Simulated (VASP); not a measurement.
# B2W (P6/mmm) in VASP: single point with r2SCAN

Aim: the single point of B2W with r2SCAN.

Everything below comes from runs of VASP 6.6.1. Logs are shortened: lines on timing, memory, paths and dates and some standing lists are left out, and cuts for length are marked.

### 1 The cell of the first run

It takes space group P6/mmm (No. 191, hexagonal). The conventional cell has a = 3.020 Å, b = 3.020 Å, c = 3.050 Å, α = 90.00°, β = 90.00°, γ = 120.00°. Within 2.4 Å of B (site symmetry -6m2) lie 3 B at 1.74 Å and 6 W at 2.32 Å. W (site symmetry 6/mmm) has 12 B at 2.32 Å and 8 W at 3.02 to 3.05 Å within 3.1 Å.

### 2 Single point, r2SCAN

POSCAR

```
B2W
1.0
    3.0200014205      0.0000000000      0.0000000000
   -1.5100007103      2.6153979496      0.0000000000
    0.0000000000      0.0000000000      3.0500000000
B W
2 1
Direct
    0.3333333333      0.6666666667      0.5000000000
    0.6666666667      0.3333333333      0.5000000000
    0.0000000000      0.0000000000      0.0000000000
```

INCAR.step1

```
PREC = Accurate ; ENCUT = 520
ISMEAR = 0 ; SIGMA = 0.1
LREAL = F ; LASPH = T
NELM = 80 ; NBANDS = 17
ISYM = 0 ; GGA = PE
ALGO = Normal ; EDIFF = 1E-4
LWAVE = T ; LCHARG = F
```

INCAR.step2

```
PREC = Accurate ; ENCUT = 520
EDIFF = 1E-6 ; ISMEAR = 0
SIGMA = 0.1 ; LREAL = F
LASPH = T ; NELM = 80
ALGO = Normal ; ISIF = 2
LWAVE = F ; LCHARG = F
METAGGA = R2SCAN ; LMIXTAU = T
NBANDS = 17 ; ISYM = 0
ISTART = 1
```

KPOINTS

```
Automatic mesh
0
Gamma
  12 12 10
  0.5 0.5 0.5
```

Potentials or basis: VASP PAW PBE potentials, release 64 (B, W_sv).

Started as:

```console
$ cat potpaw_PBE.64/B/POTCAR potpaw_PBE.64/W_sv/POTCAR > POTCAR
$ cp INCAR.step1 INCAR
$ mpirun -np 1 vasp_std > vasp.out
$ cp INCAR.step2 INCAR
$ mpirun -np 1 vasp_std > vasp.out
```

OUTCAR:

```text
PREC = Accurate
   ENCUT = 520
   EDIFF = 1E-6
   ISMEAR = 0
   LREAL = F
   LASPH = T
   NELM = 80
   ISIF = 2
   METAGGA = R2SCAN
   ISYM = 0
   ISTART = 1

 ion  position               nearest neighbor table
   1  0.333  0.667  0.500-   2 1.74   2 1.74   2 1.74   3 2.32   3 2.32   3 2.32   3 2.32   3 2.32
                             3 2.32
   2  0.667  0.333  0.500-   1 1.74   1 1.74   1 1.74   3 2.32   3 2.32   3 2.32   3 2.32   3 2.32
                             3 2.32
   3  0.000  0.000  0.000-   1 2.32   2 2.32   1 2.32   2 2.32   2 2.32   2 2.32   1 2.32   1 2.32
                             2 2.32   2 2.32   1 2.32   1 2.32

IMPORTANT INFORMATION: All symmetrisations will be switched off!
NOSYMM: (Re-)initialisation of all symmetry stuff for point group C_1.

----------------------------------------------------------------------------------------

                                     Primitive cell

  volume of cell :      24.0904

  direct lattice vectors                    reciprocal lattice vectors
     3.020001420  0.000000000  0.000000000     0.331125672  0.191175496  0.000000000
    -1.510000710  2.615397950  0.000000000     0.000000000  0.382350992  0.000000000
     0.000000000  0.000000000  3.050000000     0.000000000  0.000000000  0.327868852

  length of vectors
     3.020001420  3.020001421  3.050000000     0.382350992  0.382350992  0.327868852

  position of ions in fractional coordinates (direct lattice)
     0.333333333  0.666666667  0.500000000
     0.666666667  0.333333333  0.500000000
     0.000000000  0.000000000  0.000000000

  ion indices of the primitive-cell ions
   primitive index   ion index
                 1           1
                 2           2
                 3           3

----------------------------------------------------------------------------------------

 KPOINTS: Automatic mesh

Automatic generation of k-mesh.
 Grid dimensions read from file:
 generate k-points for:   12   12   10

 Generating k-lattice:

  Cartesian coordinates                     Fractional coordinates (reciprocal lattice)
     0.027593806  0.015931291  0.000000000     0.083333333 -0.000000000  0.000000000
     0.000000000  0.031862583  0.000000000     0.000000000  0.083333333  0.000000000
     0.000000000  0.000000000  0.032786885     0.000000000  0.000000000  0.100000000

  Length of vectors
     0.031862583  0.031862583  0.032786885

  Shift w.r.t. Gamma in fractional coordinates (k-lattice)
     0.500000000  0.500000000  0.500000000

 Subroutine IBZKPT returns following result:
 ===========================================

 Found   2160 irreducible k-points:

 Following reciprocal coordinates:
            Coordinates               Weight
  0.041667  0.041667  0.050000      2.000000
 -0.041667  0.083333  0.050000      2.000000
 -0.083333  0.041667  0.050000      2.000000
 -0.041667 -0.041667  0.050000      2.000000
  0.041667 -0.083333  0.050000      2.000000
  0.083333 -0.041667  0.050000      2.000000
[... 16 lines left out ...]
  0.041667 -0.250000  0.050000      2.000000
  0.250000 -0.208333  0.050000      2.000000
 [... further k-points ...]
   k-points           NKPTS =   2160   k-points in BZ     NKDIM =   2160   number of bands    NBANDS=     17
   number of dos      NEDOS =    301   number of ions     NIONS =      3
   total plane-waves  NPLWV =  13824
   dimension x,y,z NGX =    24 NGY =   24 NGZ =   24
   dimension x,y,z NGXF=    48 NGYF=   48 NGZF=   48
   ions per type =               2   1
   NGX,Y,Z   is equivalent  to a cutoff of  13.21, 13.21, 13.08 a.u.
   NGXF,Y,Z  is equivalent  to a cutoff of  26.42, 26.42, 26.16 a.u.
 SYSTEM =  unknown system
   PREC   = accura    normal or accurate (medium, high low for compatibility)
   ISTART =      1    job   : 0-new  1-cont  2-samecut
   ICHARG =      0    charge: 1-file 2-atom 10-const
   ISPIN  =      1    spin polarized calculation?
   LNONCOLLINEAR =      F non collinear calculations
   LSORBIT =      F    spin-orbit coupling
   LASPH  =      T    aspherical Exc in radial PAW
   ENCUT  =  520.0 eV  38.22 Ry    6.18 a.u.   5.62  5.62  5.67*2*pi/ulx,y,z
   NELM   =     80;   NELMIN=  2; NELMDL=  0     # of ELM steps
   EDIFF  = 0.1E-05   stopping-criterion for ELM
   LREAL  =      F    real-space projection
   EDIFFG = 0.1E-04   stopping-criterion for IOM
   NSW    =      0    number of steps for IOM
   IBRION =     -1    ionic relax: 0-MD 1-quasi-New 2-CG
   NFREE  =      0    steps in history (QN), initial steepest desc. (CG)
   ISIF   =      2    stress and relaxation
   ISYM   =      0    0-nonsym 1-usesym 2-fastsym
   POTIM  = 0.5000    time-step for ionic-motion
   TEBEG  =    0.0;   TEEND  =   0.0 temperature during run
   PSTRESS=    0.0 pullay stress
   NELECT =      20.0000    total number of electrons
   NUPDOWN=      -1.0000    fix difference up-down
   EMIN   =  10.00;   EMAX   =-10.00  energy-range for DOS
   EFERMI =   0.00;   METHOD = LEGACY
   ISMEAR =     0;   SIGMA  =   0.10  broadening in eV -4-tet -1-fermi 0-gaus
   EFERMI_NEDOS =   21; number of points for ismear=-14 and -15
   IALGO  =     38    algorithm
   IMIX   =      4    mixing-type and parameters
     AMIX     =   0.40;   BMIX     =  1.00
     AMIX_MAG =   1.60;   BMIX_MAG =  1.00
  volume/ion in A,a.u.               =       8.03        54.19
  Fermi-wavevector in a.u.,A,eV,Ry     =   1.538638  2.907605 32.210544  2.367408
  Thomas-Fermi vector in A             =   2.644979
   LORBIT       =      0    0 simple, 1 ext, 2 COOP (PROOUT), +10 PAW based schemes
   METAGGA = R2SCAN    functional components
   LHFCALC =     F    Hartree Fock is set to
   AEXX    =    0.0000 exact exchange contribution
   IVDW    =     0    specifies the selected vdW correction
   LEPSILON=     F    determine dielectric tensor
   LRPA    =     F    only Hartree local field effects (RPA)
 non-spin polarized calculation
 Gauss-broadening in eV      SIGMA  =   0.10
  energy-cutoff  :      520.00
  volume of cell :       24.09
 maximum number of plane-waves:       664
   NGX = 11   NGY = 11   NGZ = 11

 number of electron      19.9999997 magnetization

 Free energy of the ion-electron system (eV)
  ---------------------------------------------------
  ext. energy  EPLUGINS =         0.00000000
  ---------------------------------------------------
  free energy    TOTEN  =       -65.86530637 eV

  energy without entropy =      -65.86066940  energy(sigma->0) =      -65.86298788

 E-fermi :  13.6941     XC(G=0): -15.3223

 val. band max:       13.6908768883   @ k =  -0.2083   0.2083   0.4500
 cond. band min:      13.6983425450   @ k =   0.4583   0.3750   0.2500
 fundamental gap:      0.0074656567
 Fermi energy:        13.6940559333

 k-point     1 :       0.0417    0.0417    0.0500
  band No.  band energies     occupation
      1     -63.5012      2.00000
      2     -27.2177      2.00000
      3     -26.9648      2.00000
      4     -26.9387      2.00000
      5      -3.9717      2.00000
      6       6.8260      2.00000
[... 9 lines left out ...]
     16      18.7155      0.00000
     17      21.6161      0.00000

 k-point     2 :      -0.0417    0.0833    0.0500
  band No.  band energies     occupation
      1     -63.5012      2.00000
      2     -27.2177      2.00000
      3     -26.9648      2.00000
      4     -26.9387      2.00000
      5      -3.9717      2.00000
      6       6.8260      2.00000
[... 9 lines left out ...]
     16      18.7155      0.00000
     17      21.6161      0.00000

 k-point     3 :      -0.0833    0.0417    0.0500
  band No.  band energies     occupation
      1     -63.5012      2.00000
      2     -27.2177      2.00000
      3     -26.9648      2.00000
      4     -26.9387      2.00000
      5      -3.9717      2.00000
      6       6.8260      2.00000
[... 9 lines left out ...]
     16      18.7155      0.00000
     17      21.6161      0.00000

 k-point     4 :      -0.0417   -0.0417    0.0500
  band No.  band energies     occupation
      1     -63.5012      2.00000
      2     -27.2177      2.00000
      3     -26.9648      2.00000
      4     -26.9387      2.00000
      5      -3.9717      2.00000
      6       6.8260      2.00000
[... 9 lines left out ...]
     16      18.7155      0.00000
     17      21.6161      0.00000

 k-point     5 :       0.0417   -0.0833    0.0500
  band No.  band energies     occupation
      1     -63.5012      2.00000
      2     -27.2177      2.00000
      3     -26.9648      2.00000
      4     -26.9387      2.00000
      5      -3.9717      2.00000
      6       6.8260      2.00000
[... 9 lines left out ...]
     16      18.7155      0.00000
     17      21.6161      0.00000

 k-point     6 :       0.0833   -0.0417    0.0500
  band No.  band energies     occupation
      1     -63.5012      2.00000
      2     -27.2177      2.00000
      3     -26.9648      2.00000
      4     -26.9387      2.00000
      5      -3.9717      2.00000
      6       6.8260      2.00000
[... 9 lines left out ...]
     16      18.7155      0.00000
     17      21.6161      0.00000

 k-point     7 :       0.1250    0.0417    0.0500
  band No.  band energies     occupation
      1     -63.4947      2.00000
      2     -27.2015      2.00000
      3     -27.0690      2.00000
      4     -26.9640      2.00000
      5      -3.5511      2.00000
      6       6.0314      2.00000
[... 9 lines left out ...]
     16      20.2550      0.00000
     17      21.0349      0.00000

 k-point     8 :      -0.0417    0.1667    0.0500
  band No.  band energies     occupation
      1     -63.4947      2.00000
      2     -27.2015      2.00000
      3     -27.0690      2.00000
      4     -26.9640      2.00000
      5      -3.5511      2.00000
      6       6.0314      2.00000
[... 9 lines left out ...]
     16      20.2550      0.00000
     17      21.0349      0.00000
[... 203 lines left out ...]
      1     -63.4848      2.00000
      2     -27.2242      2.00000
      3     -27.1763      2.00000
      4     -27.0024      2.00000
      5      -2.8409      2.00000
      6       4.9334      2.00000
[... 9 lines left out ...]
     16      21.3543      0.00000
     17      22.5950      0.00000

 k-point    20 :      -0.0417    0.2500    0.0500
  band No.  band energies     occupation
      1     -63.4848      2.00000
      2     -27.2242      2.00000
      3     -27.1763      2.00000
      4     -27.0024      2.00000
      5      -2.8409      2.00000
      6       4.9334      2.00000
[... 9 lines left out ...]
     16      21.3543      0.00000
     17      22.5950      0.00000

 k-point    21 :      -0.2500    0.2083    0.0500
  band No.  band energies     occupation
      1     -63.4848      2.00000
      2     -27.2242      2.00000
      3     -27.1763      2.00000
      4     -27.0024      2.00000
      5      -2.8409      2.00000
      6       4.9334      2.00000
[... 9 lines left out ...]
     16      21.3543      0.00000
     17      22.5950      0.00000

 k-point    22 :      -0.2083   -0.0417    0.0500
  band No.  band energies     occupation
      1     -63.4848      2.00000
      2     -27.2242      2.00000
      3     -27.1763      2.00000
      4     -27.0024      2.00000
      5      -2.8409      2.00000
      6       4.9334      2.00000
[... 9 lines left out ...]
     16      21.3543      0.00000
     17      22.5950      0.00000

 k-point    23 :       0.0417   -0.2500    0.0500
  band No.  band energies     occupation
      1     -63.4848      2.00000
      2     -27.2242      2.00000
      3     -27.1763      2.00000
      4     -27.0024      2.00000
      5      -2.8409      2.00000
      6       4.9334      2.00000
[... 9 lines left out ...]
     16      21.3543      0.00000
     17      22.5950      0.00000

 k-point    24 :       0.2500   -0.2083    0.0500
  band No.  band energies     occupation
      1     -63.4848      2.00000
      2     -27.2242      2.00000
      3     -27.1763      2.00000
      4     -27.0024      2.00000
      5      -2.8409      2.00000
      6       4.9334      2.00000
[... 9 lines left out ...]
     16      21.3543      0.00000
     17      22.5950      0.00000

 [... further k-points ...]
[... 5 lines left out ...]
  --------------------------------------------------------------------------------------
  -------------------------------------------------------------------------------------
  Total        4.2218475      4.2218538      6.8668267      0.0000055      0.0000000      0.0000001
  in kB      280.7814150    280.7818363    456.6904245      0.0003680      0.0000016      0.0000039
  external PRESSURE =     339.4178920 kB  Pullay stress =       0.0000000 kB

 VOLUME and BASIS-vectors are now :
 -----------------------------------------------------------------------------
  energy-cutoff  :      520.00
  volume of cell :       24.09
      direct lattice vectors                 reciprocal lattice vectors
     3.020001420  0.000000000  0.000000000     0.331125672  0.191175496  0.000000000
    -1.510000710  2.615397950  0.000000000     0.000000000  0.382350992  0.000000000
     0.000000000  0.000000000  3.050000000     0.000000000  0.000000000  0.327868852

 POSITION                                       TOTAL-FORCE (eV/Angst)
 -----------------------------------------------------------------------------------
     -0.00000      1.74360      1.52500        -0.000001      0.000001      0.000000
      1.51000      0.87180      1.52500         0.000001     -0.000001      0.000000
      0.00000      0.00000      0.00000        -0.000000      0.000000     -0.000000
 -----------------------------------------------------------------------------------
    total drift:                               -0.000000      0.000000     -0.000000

  FREE ENERGIE OF THE ION-ELECTRON SYSTEM (eV)
  ---------------------------------------------------
  free  energy   TOTEN  =       -65.8653063678 eV

  energy  without entropy=      -65.8606693974  energy(sigma->0) =      -65.86298788
```

It took 28 min on 1 thread of Oxide Virtual Turin-like, shared host; peak memory 0.83 GiB.

Results:

| Property | Result |
| --- | --- |
| Free energy | -65.8653 eV |
| Pressure | 33.9 GPa |
| Band gap on the k mesh | zero (bands 10 and 11 overlap by 4.12 eV) |

Caveat: the stress differs along the axes, from 28 to 46 GPa; the PAW data sets were made with another functional, which shifts forces and pressure a little; spin-orbit coupling is left out, which moves the levels of the heavy elements.
